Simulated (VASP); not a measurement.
# Rb4Te2O5 (a cell with a defect) in VASP: a series of runs

One crystal, Rb4Te2O5 (a cell with a defect), is run at these levels: PBE; tasks: single point.

All numbers are computed with VASP 6.6.1; they aren't measurements. Logs are shortened: lines on timing, memory, paths and dates and some standing lists are left out, and cuts for length are marked.

## 1. Starting point

The cell holds a defect, 11 atoms: a = 6.582 Å, b = 6.590 Å, c = 7.608 Å, α = 90.00°, β = 90.00°, γ = 119.96°.

## 2. Single point, PBE

Input file INCAR:

```
PREC = Accurate ; ENCUT = 520
EDIFF = 1E-7 ; ISMEAR = 1
SIGMA = 0.15 ; LREAL = False
LASPH = True ; NELM = 100
ALGO = Fast ; ISIF = 2
LWAVE = False ; LCHARG = False
GGA = PE ; NBANDS = 50
```

Input file KPOINTS:

```
regular mesh
0
Gamma
  3 3 2
```

Input file POSCAR:

```
Rb4Te2O5
1.0
    0.0000000000      6.5824640000      0.0000000000
    5.7088660000     -3.2912320000      0.0000000000
    0.0000000000      0.0000000000     -7.6084350000
Te Rb O
2 4 5
Direct
    0.3376106909      0.6750272296      0.6423611426
    0.6517240704      0.3400207677      0.3281005884
    0.6641180846      0.3311955474      0.8272709171
    0.3352738016      0.6907713371      0.1172436907
   -0.0065181969      0.0078530482      0.4970514961
    0.0029391664      0.0213609848     -0.0136187008
    0.8755681863      0.3552001396      0.1573734940
    0.2265922873      0.3770969576      0.7429550229
    0.1418859335      0.7718711562      0.7487346609
    0.3564949681      0.1341310166      0.2132221672
    0.6144874521      0.8451748561      0.7738862197
```

Potentials or basis: VASP PAW PBE potentials, release 64 (Te, Rb_sv, O).

Command:

```
> cat potpaw_PBE.64/Te/POTCAR potpaw_PBE.64/Rb_sv/POTCAR potpaw_PBE.64/O/POTCAR > POTCAR
> mpirun -np 1 vasp_std > vasp.out
```

OUTCAR:

```text
PREC = Accurate
   ENCUT = 520
   EDIFF = 1E-7
   ISMEAR = 1
   LREAL = False
   LASPH = True
   NELM = 100
   ISIF = 2
   GGA = PE

 ion  position               nearest neighbor table
   1  0.338  0.675  0.642-  11 1.88   8 1.88   9 1.88   4 3.61   5 3.90   5 3.97   4 4.00   3 4.00
                             5 4.02   3 4.07   3 4.09   6 4.56   6 4.61   6 4.68
   2  0.652  0.340  0.328-   7 1.93  10 1.94   3 3.80   3 3.81   5 3.97   5 4.02   4 4.04   5 4.05
                             4 4.13   4 4.22   6 4.52   6 4.62   6 4.68
   3  0.664  0.331  0.827-   7 2.84  11 3.08   9 3.09   8 3.11  10 3.43  11 3.58   8 3.62   9 3.62
                             2 3.80   2 3.81   6 3.89   6 3.96   1 4.00   1 4.07   1 4.09   6 4.12
   4  0.335  0.691  0.117-   7 2.73  10 2.95  11 3.06   9 3.23   8 3.38   1 3.61  10 3.81   6 3.91
                             6 3.94   6 3.95   1 4.00   2 4.04   2 4.13   2 4.22   3 4.27   3 4.42
   5  0.993  0.008  0.497-   8 2.84   9 2.93  10 3.01  11 3.02   6 3.72   7 3.78   6 3.89   1 3.90
                             1 3.97   2 3.97   1 4.02   2 4.02   2 4.05   3 4.49   3 4.58   3 4.61
   6  0.003  0.021  0.986-  10 2.69  11 2.74   8 2.77   9 2.88   7 3.01   5 3.72   5 3.89   3 3.89
                             4 3.91   4 3.94   4 3.95   3 3.96   3 4.12   2 4.52   1 4.56   1 4.61
   7  0.876  0.355  0.157-   2 1.93   4 2.73   3 2.84   6 3.01   5 3.78
   8  0.227  0.377  0.743-   1 1.88   6 2.77   5 2.84   3 3.11   4 3.38   3 3.62
   9  0.142  0.772  0.749-   1 1.88   6 2.88   5 2.93   3 3.09   4 3.23   3 3.62
  10  0.356  0.134  0.213-   2 1.94   6 2.69   4 2.95   5 3.01   3 3.43   4 3.81
  11  0.614  0.845  0.774-   1 1.88   6 2.74   5 3.02   4 3.06   3 3.08   3 3.58

  LATTYP: Found a base centered orthorhombic cell.
 ALAT       =     6.5824640000
 B/A-ratio  =     1.7345680888
 C/A-ratio  =     1.1558642782

  Lattice vectors:

 A1 = (  -5.7088660000,   3.2912320000,   0.0000000000)
 A2 = (   5.7088660000,   3.2912320000,   0.0000000000)
 A3 = (   0.0000000000,   0.0000000000,  -7.6084350000)

Analysis of symmetry for initial positions (statically):
=====================================================================
 Subroutine PRICEL returns:
 Original cell was already a primitive cell.

 Routine SETGRP: Setting up the symmetry group for a
 base centered orthorhombic supercell.

 Subroutine GETGRP returns: Found  1 space group operations
 (whereof  1 operations were pure point group operations)
 out of a pool of  8 trial point group operations.

The static configuration has the point symmetry C_1 .

Analysis of symmetry for dynamics (positions and initial velocities):
=====================================================================
 Subroutine PRICEL returns:
 Original cell was already a primitive cell.

 Routine SETGRP: Setting up the symmetry group for a
 base centered orthorhombic supercell.

 Subroutine GETGRP returns: Found  1 space group operations
 (whereof  1 operations were pure point group operations)
 out of a pool of  8 trial point group operations.

The dynamic configuration has the point symmetry C_1 .

 Subroutine INISYM returns: Found  1 space group operations
 (whereof  1 operations are pure point group operations),
 and found     1 'primitive' translations

----------------------------------------------------------------------------------------

                                     Primitive cell

  volume of cell :     285.9129

  direct lattice vectors                    reciprocal lattice vectors
     0.000000000  6.582464000  0.000000000     0.087583068  0.151918795  0.000000000
     5.708866000 -3.291232000  0.000000000     0.175166136  0.000000000  0.000000000
     0.000000000  0.000000000 -7.608435000     0.000000000  0.000000000 -0.131433074

  length of vectors
     6.582464000  6.589640285  7.608435000     0.175357105  0.175166136  0.131433074

  position of ions in fractional coordinates (direct lattice)
     0.337610691  0.675027230  0.642361143
     0.651724070  0.340020768  0.328100588
     0.664118085  0.331195547  0.827270917
     0.335273802  0.690771337  0.117243691
     0.993481803  0.007853048  0.497051496
     0.002939166  0.021360985  0.986381299
     0.875568186  0.355200140  0.157373494
     0.226592287  0.377096958  0.742955023
     0.141885933  0.771871156  0.748734661
     0.356494968  0.134131017  0.213222167
     0.614487452  0.845174856  0.773886220

  ion indices of the primitive-cell ions
   primitive index   ion index
                 1           1
                 2           2
                 3           3
                 4           4
                 5           5
                 6           6
                 7           7
                 8           8
                 9           9
                10          10
                11          11

----------------------------------------------------------------------------------------

 KPOINTS: regular mesh

Automatic generation of k-mesh.
 Grid dimensions read from file:
 generate k-points for:    3    3    2

 Generating k-lattice:

  Cartesian coordinates                     Fractional coordinates (reciprocal lattice)
     0.029194356  0.050639598  0.000000000     0.333333333 -0.000000000  0.000000000
     0.058388712  0.000000000  0.000000000     0.000000000  0.333333333  0.000000000
     0.000000000  0.000000000 -0.065716537     0.000000000  0.000000000  0.500000000

  Length of vectors
     0.058452368  0.058388712  0.065716537

  Shift w.r.t. Gamma in fractional coordinates (k-lattice)
     0.000000000  0.000000000  0.000000000

 Subroutine IBZKPT returns following result:
 ===========================================

 Found     10 irreducible k-points:

 Following reciprocal coordinates:
            Coordinates               Weight
  0.000000  0.000000  0.000000      1.000000
  0.333333 -0.000000  0.000000      2.000000
  0.333333 -0.333333  0.000000      2.000000
  0.000000  0.333333  0.000000      2.000000
  0.333333  0.333333  0.000000      2.000000
  0.000000  0.000000  0.500000      1.000000
  0.333333 -0.000000  0.500000      2.000000
  0.333333 -0.333333  0.500000      2.000000
  0.000000  0.333333  0.500000      2.000000
  0.333333  0.333333  0.500000      2.000000
   k-points           NKPTS =     10   k-points in BZ     NKDIM =     10   number of bands    NBANDS=     50
   number of dos      NEDOS =    301   number of ions     NIONS =     11
   total plane-waves  NPLWV = 150000
   dimension x,y,z NGX =    50 NGY =   50 NGZ =   60
   dimension x,y,z NGXF=   100 NGYF=  100 NGZF=  120
   ions per type =               2   4   5
   NGX,Y,Z   is equivalent  to a cutoff of  12.63, 12.61, 13.11 a.u.
   NGXF,Y,Z  is equivalent  to a cutoff of  25.26, 25.23, 26.22 a.u.
 SYSTEM =  unknown system
   PREC   = accura    normal or accurate (medium, high low for compatibility)
   ISTART =      0    job   : 0-new  1-cont  2-samecut
   ICHARG =      2    charge: 1-file 2-atom 10-const
   ISPIN  =      1    spin polarized calculation?
   LNONCOLLINEAR =      F non collinear calculations
   LSORBIT =      F    spin-orbit coupling
   LASPH  =      T    aspherical Exc in radial PAW
   ENCUT  =  520.0 eV  38.22 Ry    6.18 a.u.  12.24 12.25 14.15*2*pi/ulx,y,z
   NELM   =    100;   NELMIN=  2; NELMDL= -5     # of ELM steps
   EDIFF  = 0.1E-06   stopping-criterion for ELM
   LREAL  =      F    real-space projection
   EDIFFG = 0.1E-05   stopping-criterion for IOM
   NSW    =      0    number of steps for IOM
   IBRION =     -1    ionic relax: 0-MD 1-quasi-New 2-CG
   NFREE  =      0    steps in history (QN), initial steepest desc. (CG)
   ISIF   =      2    stress and relaxation
   ISYM   =      2    0-nonsym 1-usesym 2-fastsym
   POTIM  = 0.5000    time-step for ionic-motion
   TEBEG  =    0.0;   TEEND  =   0.0 temperature during run
   PSTRESS=    0.0 pullay stress
   NELECT =      78.0000    total number of electrons
   NUPDOWN=      -1.0000    fix difference up-down
   EMIN   =  10.00;   EMAX   =-10.00  energy-range for DOS
   EFERMI =   0.00;   METHOD = LEGACY
   ISMEAR =     1;   SIGMA  =   0.15  broadening in eV -4-tet -1-fermi 0-gaus
   EFERMI_NEDOS =   21; number of points for ismear=-14 and -15
   IALGO  =     68    algorithm
   IMIX   =      4    mixing-type and parameters
     AMIX     =   0.40;   BMIX     =  1.00
     AMIX_MAG =   1.60;   BMIX_MAG =  1.00
  volume/ion in A,a.u.               =      25.99       175.40
  Fermi-wavevector in a.u.,A,eV,Ry     =   1.061765  2.006445 15.338464  1.127345
  Thomas-Fermi vector in A             =   2.197193
   LORBIT       =      0    0 simple, 1 ext, 2 COOP (PROOUT), +10 PAW based schemes
   GGA     = PE    functional components
   LHFCALC =     F    Hartree Fock is set to
   AEXX    =    0.0000 exact exchange contribution
   IVDW    =     0    specifies the selected vdW correction
   LEPSILON=     F    determine dielectric tensor
   LRPA    =     F    only Hartree local field effects (RPA)
 non-spin polarized calculation
 RMM-DIIS sequential band-by-band and
 Methfessel and Paxton  Order N= 1 SIGMA  =   0.15
  energy-cutoff  :      520.00
  volume of cell :      285.91
 maximum number of plane-waves:      7737
 NGX is ok and might be reduce to    50
   NGX = 25   NGY = 25   NGZ = 29

 number of electron      78.0000005 magnetization

 Free energy of the ion-electron system (eV)
  ---------------------------------------------------
  ext. energy  EPLUGINS =         0.00000000
  ---------------------------------------------------
  free energy    TOTEN  =       -49.68009820 eV

  energy without entropy =      -49.69000738  energy(sigma->0) =      -49.68340126

 E-fermi :   2.0966     XC(G=0):  -8.0176

 val. band max:        2.0213888750   @ k =   0.0000   0.3333   0.5000
 cond. band min:       3.7276461949   @ k =   0.3333   0.3333   0.0000
 fundamental gap:      1.7062573199
 Fermi energy:         2.0966134136

 k-point     1 :       0.0000    0.0000    0.0000
  band No.  band energies     occupation
      1     -24.8582      2.00000
      2     -24.8289      2.00000
      3     -24.7072      2.00000
      4     -24.5114      2.00000
      5     -17.6164      2.00000
      6     -16.3962      2.00000
[... 42 lines left out ...]
     49       7.5286      0.00000
     50       7.7305      0.00000

 k-point     2 :       0.3333   -0.0000    0.0000
  band No.  band energies     occupation
      1     -24.8555      2.00000
      2     -24.8293      2.00000
      3     -24.7061      2.00000
      4     -24.5145      2.00000
      5     -17.6176      2.00000
      6     -16.4009      2.00000
[... 42 lines left out ...]
     49       7.2857      0.00000
     50       7.6038      0.00000

 k-point     3 :       0.3333   -0.3333    0.0000
  band No.  band energies     occupation
      1     -24.8555      2.00000
      2     -24.8293      2.00000
      3     -24.7058      2.00000
      4     -24.5147      2.00000
      5     -17.6163      2.00000
      6     -16.3974      2.00000
[... 42 lines left out ...]
     49       7.4011      0.00000
     50       7.5730      0.00000

 k-point     4 :       0.0000    0.3333    0.0000
  band No.  band energies     occupation
      1     -24.8555      2.00000
      2     -24.8292      2.00000
      3     -24.7064      2.00000
      4     -24.5140      2.00000
      5     -17.6184      2.00000
      6     -16.4023      2.00000
[... 257 lines left out ...]
 k-point     9 :       0.0000    0.3333    0.5000
  band No.  band energies     occupation
      1     -24.8550      2.00000
      2     -24.8276      2.00000
      3     -24.7065      2.00000
      4     -24.5162      2.00000
      5     -17.6194      2.00000
      6     -16.4039      2.00000
[... 42 lines left out ...]
     49       7.5743      0.00000
     50       7.7415      0.00000

 k-point    10 :       0.3333    0.3333    0.5000
  band No.  band energies     occupation
      1     -24.8541      2.00000
      2     -24.8275      2.00000
      3     -24.7055      2.00000
      4     -24.5182      2.00000
      5     -17.6191      2.00000
      6     -16.4041      2.00000
[... 42 lines left out ...]
     49       7.5132      0.00000
     50       7.6252      0.00000

------------------------ aborting loop because EDIFF is reached ----------------------------------------

  FORCE on cell =-STRESS in cart. coord.  units (eV):
  Direction    XX          YY          ZZ          XY          YZ          ZX
  --------------------------------------------------------------------------------------
  -------------------------------------------------------------------------------------
  Total        0.0965704      1.1282120      1.4349801      1.0538025     -0.2381344     -0.3030974
  in kB        0.5411544      6.3221908      8.0412357      5.9052206     -1.3344400     -1.6984748
  external PRESSURE =       4.9681936 kB  Pullay stress =       0.0000000 kB

 VOLUME and BASIS-vectors are now :
 -----------------------------------------------------------------------------
  energy-cutoff  :      520.00
  volume of cell :      285.91
      direct lattice vectors                 reciprocal lattice vectors
     0.000000000  6.582464000  0.000000000     0.087583068  0.151918795  0.000000000
     5.708866000 -3.291232000  0.000000000     0.175166136  0.000000000  0.000000000
     0.000000000  0.000000000 -7.608435000     0.000000000  0.000000000 -0.131433074

 POSITION                                       TOTAL-FORCE (eV/Angst)
 -----------------------------------------------------------------------------------
      3.85364      0.00064     -4.88736         0.040990     -0.005183      0.149203
      1.94113      3.17086     -2.49633         0.096793     -0.059033     -0.109694
      1.89075      3.28149     -6.29424         0.019476      0.001906      0.001129
      3.94352     -0.06656     -0.89204        -0.003144     -0.018723      0.005300
      0.04483      6.51371     -3.78178         0.035240     -0.007140      0.015321
      0.12195     -0.05096     -7.50482         0.029290     -0.033113     -0.011436
      2.02779      4.59435     -1.19737        -0.171856      0.162909      0.044179
      2.15280      0.25042     -5.65272        -0.078925      0.029724     -0.003220
      4.40651     -1.60645     -5.69670         0.007590     -0.104501     -0.057892
      0.76574      1.90516     -1.62229        -0.043659     -0.007806      0.005471
      4.82499      1.26317     -5.88806         0.068206      0.040960     -0.038361
 -----------------------------------------------------------------------------------
    total drift:                                0.000276      0.000006     -0.000408

  FREE ENERGIE OF THE ION-ELECTRON SYSTEM (eV)
  ---------------------------------------------------
  free  energy   TOTEN  =       -49.6800981971 eV

  energy  without entropy=      -49.6900073784  energy(sigma->0) =      -49.68340126
```

It took 4.2 min on 1 thread of Intel Xeon Platinum 8488C (Sapphire Rapids), shared host; peak memory 0.44 GiB.

Results:

* Free energy: -49.6801 eV
* Pressure: 0.5 GPa
* Largest force: 0.241 eV/Å
* Band gap on the k mesh: 1.71 eV, indirect (least direct gap 1.75 eV)

Forces on the atoms (eV/Å):
```
Te   0.041 -0.005  0.149
Te   0.097 -0.059 -0.110
Rb   0.019  0.002  0.001
Rb  -0.003 -0.019  0.005
Rb   0.035 -0.007  0.015
Rb   0.029 -0.033 -0.011
O   -0.172  0.163  0.044
O   -0.079  0.030 -0.003
O    0.008 -0.105 -0.058
O   -0.044 -0.008  0.005
O    0.068  0.041 -0.038
```

Stress tensor (GPa, compression positive):
```
 0.05  0.59 -0.17
 0.59  0.63 -0.13
-0.17 -0.13  0.80
```

Caveat: spin-orbit coupling is left out, which moves the levels of the heavy elements. Expect the measured gap to be larger: semilocal functionals such as PBE lack the derivative discontinuity.

(Continued in part 2 of 2.)
